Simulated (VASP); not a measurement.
# BePd (Pm-3m) in VASP: notebook

BePd is run at these levels: r2SCAN; tasks: relaxation of the atoms.

Everything below comes from runs of VASP 6.6.1. Logs are shortened: lines on timing, memory, paths and dates and some standing lists are left out, and cuts for length are marked.

### 1 The cell of the first run

The structure is cubic, space group Pm-3m (No. 221). The conventional cell has a = 2.756 Å, b = 2.756 Å, c = 2.756 Å, α = 90.00°, β = 90.00°, γ = 90.00°. Within 3.2 Å of Be (site symmetry m-3m) lie 8 Pd at 2.39 Å and 6 Be at 2.76 Å. Within 3.2 Å of Pd (site symmetry m-3m) lie 8 Be at 2.39 Å and 6 Pd at 2.76 Å.

### 2 Relaxation of the atoms, r2SCAN

Input file POSCAR:

```
BePd
1.0
    2.7564499800      0.0000000000      0.0000000000
    0.0000000000      2.7564499800      0.0000000000
    0.0000000000      0.0000000000      2.7564499800
Be Pd
1 1
Direct
    0.0000000000      0.0000000000      0.0000000000
    0.5000000000      0.5000000000      0.5000000000
```

Input file INCAR.step1:

```
SYSTEM = BePd
PREC     = Accurate       ! precision mode
ENCUT    = 520            ! plane-wave cutoff, eV
ISMEAR   = -1             ! smearing method
SIGMA    = 0.1            ! smearing width, eV
LREAL    = .FALSE.        ! projectors in reciprocal space
LASPH    = .TRUE.         ! aspherical terms in the spheres
NELM     = 60             ! most SCF steps
GGA      = PE             ! functional
ALGO     = Normal         ! electronic algorithm
EDIFF    = 1E-4           ! SCF threshold, eV
LWAVE    = .TRUE.         ! write WAVECAR
LCHARG   = .FALSE.        ! write CHGCAR
```

Input file INCAR.step2:

```
SYSTEM = BePd
PREC     = Accurate       ! precision mode
ENCUT    = 520            ! plane-wave cutoff, eV
EDIFF    = 1E-6           ! SCF threshold, eV
ISMEAR   = -1             ! smearing method
SIGMA    = 0.1            ! smearing width, eV
LREAL    = .FALSE.        ! projectors in reciprocal space
LASPH    = .TRUE.         ! aspherical terms in the spheres
NELM     = 60             ! most SCF steps
ALGO     = Normal         ! electronic algorithm
ISIF     = 2              ! what is computed and relaxed
LWAVE    = .FALSE.        ! write WAVECAR
LCHARG   = .FALSE.        ! write CHGCAR
METAGGA  = R2SCAN         ! meta-GGA
LMIXTAU  = .TRUE.       
IBRION   = 2              ! ionic algorithm
NSW      = 50             ! ionic steps
EDIFFG   = -0.01          ! ionic threshold
ISTART   = 1
```

Input file KPOINTS:

```
Automatic mesh
0
G
  12 12 12
  0 0 0
```

Potentials or basis: VASP PAW PBE potentials, release 64 (Be, Pd).

On the command line:

```sh
$ cat potpaw_PBE.64/Be/POTCAR potpaw_PBE.64/Pd/POTCAR > POTCAR
$ cp INCAR.step1 INCAR
$ mpirun -np 1 vasp_std > vasp.out
$ cp INCAR.step2 INCAR
$ mpirun -np 1 vasp_std > vasp.out
```

OUTCAR:

```text
SYSTEM = BePd
   PREC = Accurate
   ENCUT = 520
   EDIFF = 1E-6
   ISMEAR = -1
   LREAL = .FALSE.
   LASPH = .TRUE.
   NELM = 60
   ISIF = 2
   METAGGA = R2SCAN
   IBRION = 2
   NSW = 50
   EDIFFG = -0.01
   ISTART = 1

 ion  position               nearest neighbor table
   1  0.000  0.000  0.000-   2 2.39   2 2.39   2 2.39   2 2.39   2 2.39   2 2.39   2 2.39   2 2.39

   2  0.500  0.500  0.500-   1 2.39   1 2.39   1 2.39   1 2.39   1 2.39   1 2.39   1 2.39   1 2.39

  LATTYP: Found a simple cubic cell.
 ALAT       =     2.7564499800

  Lattice vectors:

 A1 = (   2.7564499800,   0.0000000000,   0.0000000000)
 A2 = (   0.0000000000,   2.7564499800,   0.0000000000)
 A3 = (   0.0000000000,   0.0000000000,   2.7564499800)

Analysis of symmetry for initial positions (statically):
=====================================================================
 Subroutine PRICEL returns:
 Original cell was already a primitive cell.

 Routine SETGRP: Setting up the symmetry group for a
 simple cubic supercell.

 Subroutine GETGRP returns: Found 48 space group operations
 (whereof 48 operations were pure point group operations)
 out of a pool of 48 trial point group operations.

The static configuration has the point symmetry O_h .

Analysis of symmetry for dynamics (positions and initial velocities):
=====================================================================
 Subroutine PRICEL returns:
 Original cell was already a primitive cell.

 Routine SETGRP: Setting up the symmetry group for a
 simple cubic supercell.

 Subroutine GETGRP returns: Found 48 space group operations
 (whereof 48 operations were pure point group operations)
 out of a pool of 48 trial point group operations.

The dynamic configuration has the point symmetry O_h .

 Subroutine INISYM returns: Found 48 space group operations
 (whereof 48 operations are pure point group operations),
 and found     1 'primitive' translations

----------------------------------------------------------------------------------------

                                     Primitive cell

  volume of cell :      20.9436

  direct lattice vectors                    reciprocal lattice vectors
     2.756449980  0.000000000  0.000000000     0.362785469  0.000000000  0.000000000
     0.000000000  2.756449980  0.000000000     0.000000000  0.362785469  0.000000000
     0.000000000  0.000000000  2.756449980     0.000000000  0.000000000  0.362785469

  length of vectors
[... 90 lines left out ...]
   POTIM  = 0.5000    time-step for ionic-motion
   TEBEG  =    0.0;   TEEND  =   0.0 temperature during run
   PSTRESS=    0.0 pullay stress
   NELECT =      12.0000    total number of electrons
   NUPDOWN=      -1.0000    fix difference up-down
   EMIN   =  10.00;   EMAX   =-10.00  energy-range for DOS
   EFERMI =   0.00;   METHOD = LEGACY
   ISMEAR =    -1;   SIGMA  =   0.10  broadening in eV -4-tet -1-fermi 0-gaus
   EFERMI_NEDOS =   21; number of points for ismear=-14 and -15
   IALGO  =     38    algorithm
   IMIX   =      4    mixing-type and parameters
     AMIX     =   0.40;   BMIX     =  1.00
     AMIX_MAG =   1.60;   BMIX_MAG =  1.00
  volume/ion in A,a.u.               =      10.47        70.67
  Fermi-wavevector in a.u.,A,eV,Ry     =   1.359727  2.569512 25.155242  1.848858
  Thomas-Fermi vector in A             =   2.486450
   LORBIT       =      0    0 simple, 1 ext, 2 COOP (PROOUT), +10 PAW based schemes
   METAGGA = R2SCAN    functional components
   LHFCALC =     F    Hartree Fock is set to
   AEXX    =    0.0000 exact exchange contribution
   IVDW    =     0    specifies the selected vdW correction
   LEPSILON=     F    determine dielectric tensor
   LRPA    =     F    only Hartree local field effects (RPA)
 conjugate gradient relaxation of ions
 non-spin polarized calculation
  energy-cutoff  :      520.00
  volume of cell :       20.94
 maximum number of plane-waves:       587
 NGX is ok and might be reduce to    24
   NGX = 11   NGY = 11   NGZ = 11

 number of electron      11.9999999 magnetization

 Free energy of the ion-electron system (eV)
  ---------------------------------------------------
  ext. energy  EPLUGINS =         0.00000000
  ---------------------------------------------------
  free energy    TOTEN  =       -28.41404480 eV

  energy without entropy =      -28.39058952  energy(sigma->0) =      -28.40231716

 E-fermi :  10.7848     XC(G=0): -13.8178

 val. band max:       10.7607850948   @ k =   0.5000   0.1667   0.0000
 cond. band min:      10.8040079789   @ k =   0.5000   0.1667   0.0833
 fundamental gap:      0.0432228842
 Fermi energy:        10.7847850421

 k-point     1 :       0.0000    0.0000    0.0000
  band No.  band energies     occupation
      1       0.0232      2.00000
      2       4.4452      2.00000
      3       4.4452      2.00000
      4       8.1535      2.00000
      5       8.1535      2.00000
      6       8.1535      2.00000
      7      16.7403      0.00000
      8      16.7403      0.00000
      9      16.7403      0.00000
     10      26.0156      0.00000
[... 287 lines left out ...]
 k-point    24 :       0.4167    0.3333    0.0000
  band No.  band energies     occupation
      1       3.3926      2.00000
      2       4.7309      2.00000
      3       6.7577      2.00000
      4       6.8968      2.00000
      5       7.2593      2.00000
      6       7.7067      2.00000
      7      10.9589      0.29827
      8      17.4798      0.00000
      9      19.5357      0.00000
     10      21.0291      0.00000

 [... further k-points ...]

------------------------ aborting loop because EDIFF is reached ----------------------------------------

  FORCE on cell =-STRESS in cart. coord.  units (eV):
  Direction    XX          YY          ZZ          XY          YZ          ZX
  --------------------------------------------------------------------------------------
  -------------------------------------------------------------------------------------
  Total        1.7976153      1.7976153      1.7976153      0.0000000      0.0000000     -0.0000000
  in kB      137.5171888    137.5171888    137.5171888      0.0000000      0.0000000     -0.0000000
  external PRESSURE =     137.5171888 kB  Pullay stress =       0.0000000 kB

 VOLUME and BASIS-vectors are now :
 -----------------------------------------------------------------------------
  energy-cutoff  :      520.00
  volume of cell :       20.94
      direct lattice vectors                 reciprocal lattice vectors
     2.756449980  0.000000000  0.000000000     0.362785469  0.000000000  0.000000000
     0.000000000  2.756449980  0.000000000     0.000000000  0.362785469  0.000000000
     0.000000000  0.000000000  2.756449980     0.000000000  0.000000000  0.362785469

 POSITION                                       TOTAL-FORCE (eV/Angst)
 -----------------------------------------------------------------------------------
      0.00000      0.00000      0.00000         0.000000      0.000000      0.000000
      1.37822      1.37822      1.37822         0.000000      0.000000      0.000000
 -----------------------------------------------------------------------------------
    total drift:                                0.000000     -0.000000     -0.000000

  FREE ENERGIE OF THE ION-ELECTRON SYSTEM (eV)
  ---------------------------------------------------
  free  energy   TOTEN  =       -28.4140448023 eV

  energy  without entropy=      -28.3905895151  energy(sigma->0) =      -28.40231716

 reached required accuracy - stopping structural energy minimisation
```

OUTCAR.step1:

```text
SYSTEM = BePd
   PREC = Accurate
   ENCUT = 520
   ISMEAR = -1
   LREAL = .FALSE.
   LASPH = .TRUE.
[... 534 lines left out ...]
      0.00000      0.00000      0.00000         0.000000      0.000000      0.000000
      1.37822      1.37822      1.37822         0.000000      0.000000      0.000000
 -----------------------------------------------------------------------------------
    total drift:                                0.000000     -0.000000     -0.000000

  FREE ENERGIE OF THE ION-ELECTRON SYSTEM (eV)
  ---------------------------------------------------
  free  energy   TOTEN  =       -10.0732956133 eV

  energy  without entropy=      -10.0488842048  energy(sigma->0) =      -10.06108991
```

Run time: 19 s. Hardware: 1 thread of Intel Xeon 6975P-C (Granite Rapids), shared host; peak memory 0.16 GiB.

Results:

| Quantity | Value |
| --- | --- |
| Free energy | -28.4140 eV |
| Pressure after relaxing | 13.8 GPa |
| Band gap on the k mesh | zero (bands 6 and 7 overlap by 6.80 eV) |

Final structure:
```cif
data_structure
_symmetry_space_group_name_H-M 'P 1'
_symmetry_Int_Tables_number 1
_cell_length_a 2.7564
_cell_length_b 2.7564
_cell_length_c 2.7564
_cell_angle_alpha 90.000
_cell_angle_beta 90.000
_cell_angle_gamma 90.000
_cell_volume 20.94
loop_
_atom_site_label
_atom_site_type_symbol
_atom_site_fract_x
_atom_site_fract_y
_atom_site_fract_z
_atom_site_occupancy
Be1 Be 0.00000 0.00000 0.00000 1
Pd1 Pd 0.50000 0.50000 0.50000 1
```

Levels at points of the mesh, in eV from the Fermi level:
```
           k point  band 4  band 5  band 6  band 7  band 8  band 9
(0.00, 0.00, 0.00)   -2.63   -2.63   -2.63    5.96    5.96    5.96
(0.50, 0.00, 0.00)   -4.40   -4.40   -2.47    0.04   11.49   11.49
(0.50, 0.50, 0.00)   -3.80   -2.19   -2.19   -1.41    6.21    6.80
(0.50, 0.50, 0.50)   -1.33   -1.33    5.38    6.08    6.08    6.08
```

Caveat: the relaxation stopped at its first step, so nothing moved; the PAW data sets were made with another functional, which shifts forces and pressure a little.

### 3 Relaxation of the atoms, r2SCAN

This run uses another cell than the first one, of 10.69 Å³/atom.

Input file POSCAR:

```
BePd
1.0
    2.7758622400      0.0000000000      0.0000000000
    0.0000000000      2.7758622400      0.0000000000
    0.0000000000      0.0000000000      2.7758622400
Be Pd
1 1
Direct
    0.0000000000      0.0000000000      0.0000000000
    0.5000000000      0.5000000000      0.5000000000
```

Input file INCAR.step1:

```
PREC = Accurate
ENCUT = 520
ISMEAR = -1
SIGMA = 0.1
LREAL = False
LASPH = True
NELM = 100
GGA = PE
ALGO = Normal
EDIFF = 1E-4
LWAVE = True
LCHARG = False
```

Input file INCAR.step2:

```
PREC = Accurate
ENCUT = 520
EDIFF = 1E-6
ISMEAR = -1
SIGMA = 0.1
LREAL = False
LASPH = True
NELM = 100
ALGO = Normal
ISIF = 2
LWAVE = False
LCHARG = False
METAGGA = R2SCAN
LMIXTAU = True
IBRION = 2
NSW = 50
EDIFFG = -0.01
ISTART = 1
```

Input file KPOINTS:

```
regular mesh
0
Gamma
  12 12 12
```

Potentials or basis: VASP PAW PBE potentials, release 64 (Be, Pd).

On the command line:

```sh
$ cat potpaw_PBE.64/Be/POTCAR potpaw_PBE.64/Pd/POTCAR > POTCAR
$ cp INCAR.step1 INCAR
$ mpirun -np 1 vasp_std > vasp.out
$ cp INCAR.step2 INCAR
$ mpirun -np 1 vasp_std > vasp.out
```

It took 18 s on 1 thread of Intel Xeon 6975P-C (Granite Rapids), shared host; peak memory 0.16 GiB.

The run converged. Its results:

```yaml
Free_energy: -28.4453 eV
Pressure_after_relaxing: 8.8 GPa
Band_gap_on_the_k_mesh: zero (bands 6 and 7 overlap by 6.70 eV)
```

Final structure:
```
Be Pd
1.0
     2.77586    0.00000    0.00000
     0.00000    2.77586    0.00000
     0.00000    0.00000    2.77586
Be Pd
1 1
Direct
  0.00000 0.00000 0.00000
  0.50000 0.50000 0.50000
```

Levels at points of the mesh, in eV from the Fermi level:
```
           k point  band 3  band 4  band 5  band 6  band 7  band 8  band 9  band 10
(0.00, 0.00, 0.00)   -6.16   -2.58   -2.58   -2.58    5.93    5.93    5.93    15.07
(0.50, 0.00, 0.00)   -5.21   -4.28   -4.28   -2.42    0.02   11.35   11.35    11.85
(0.50, 0.50, 0.00)   -3.71   -3.71   -2.11   -2.11   -1.40    6.06    6.63     9.77
(0.50, 0.50, 0.50)   -7.10   -1.32   -1.32    5.30    6.03    6.03    6.03     7.31
```

Caveat: the relaxation stopped at its first step, so nothing moved; the PAW data sets were made with another functional, which shifts forces and pressure a little.
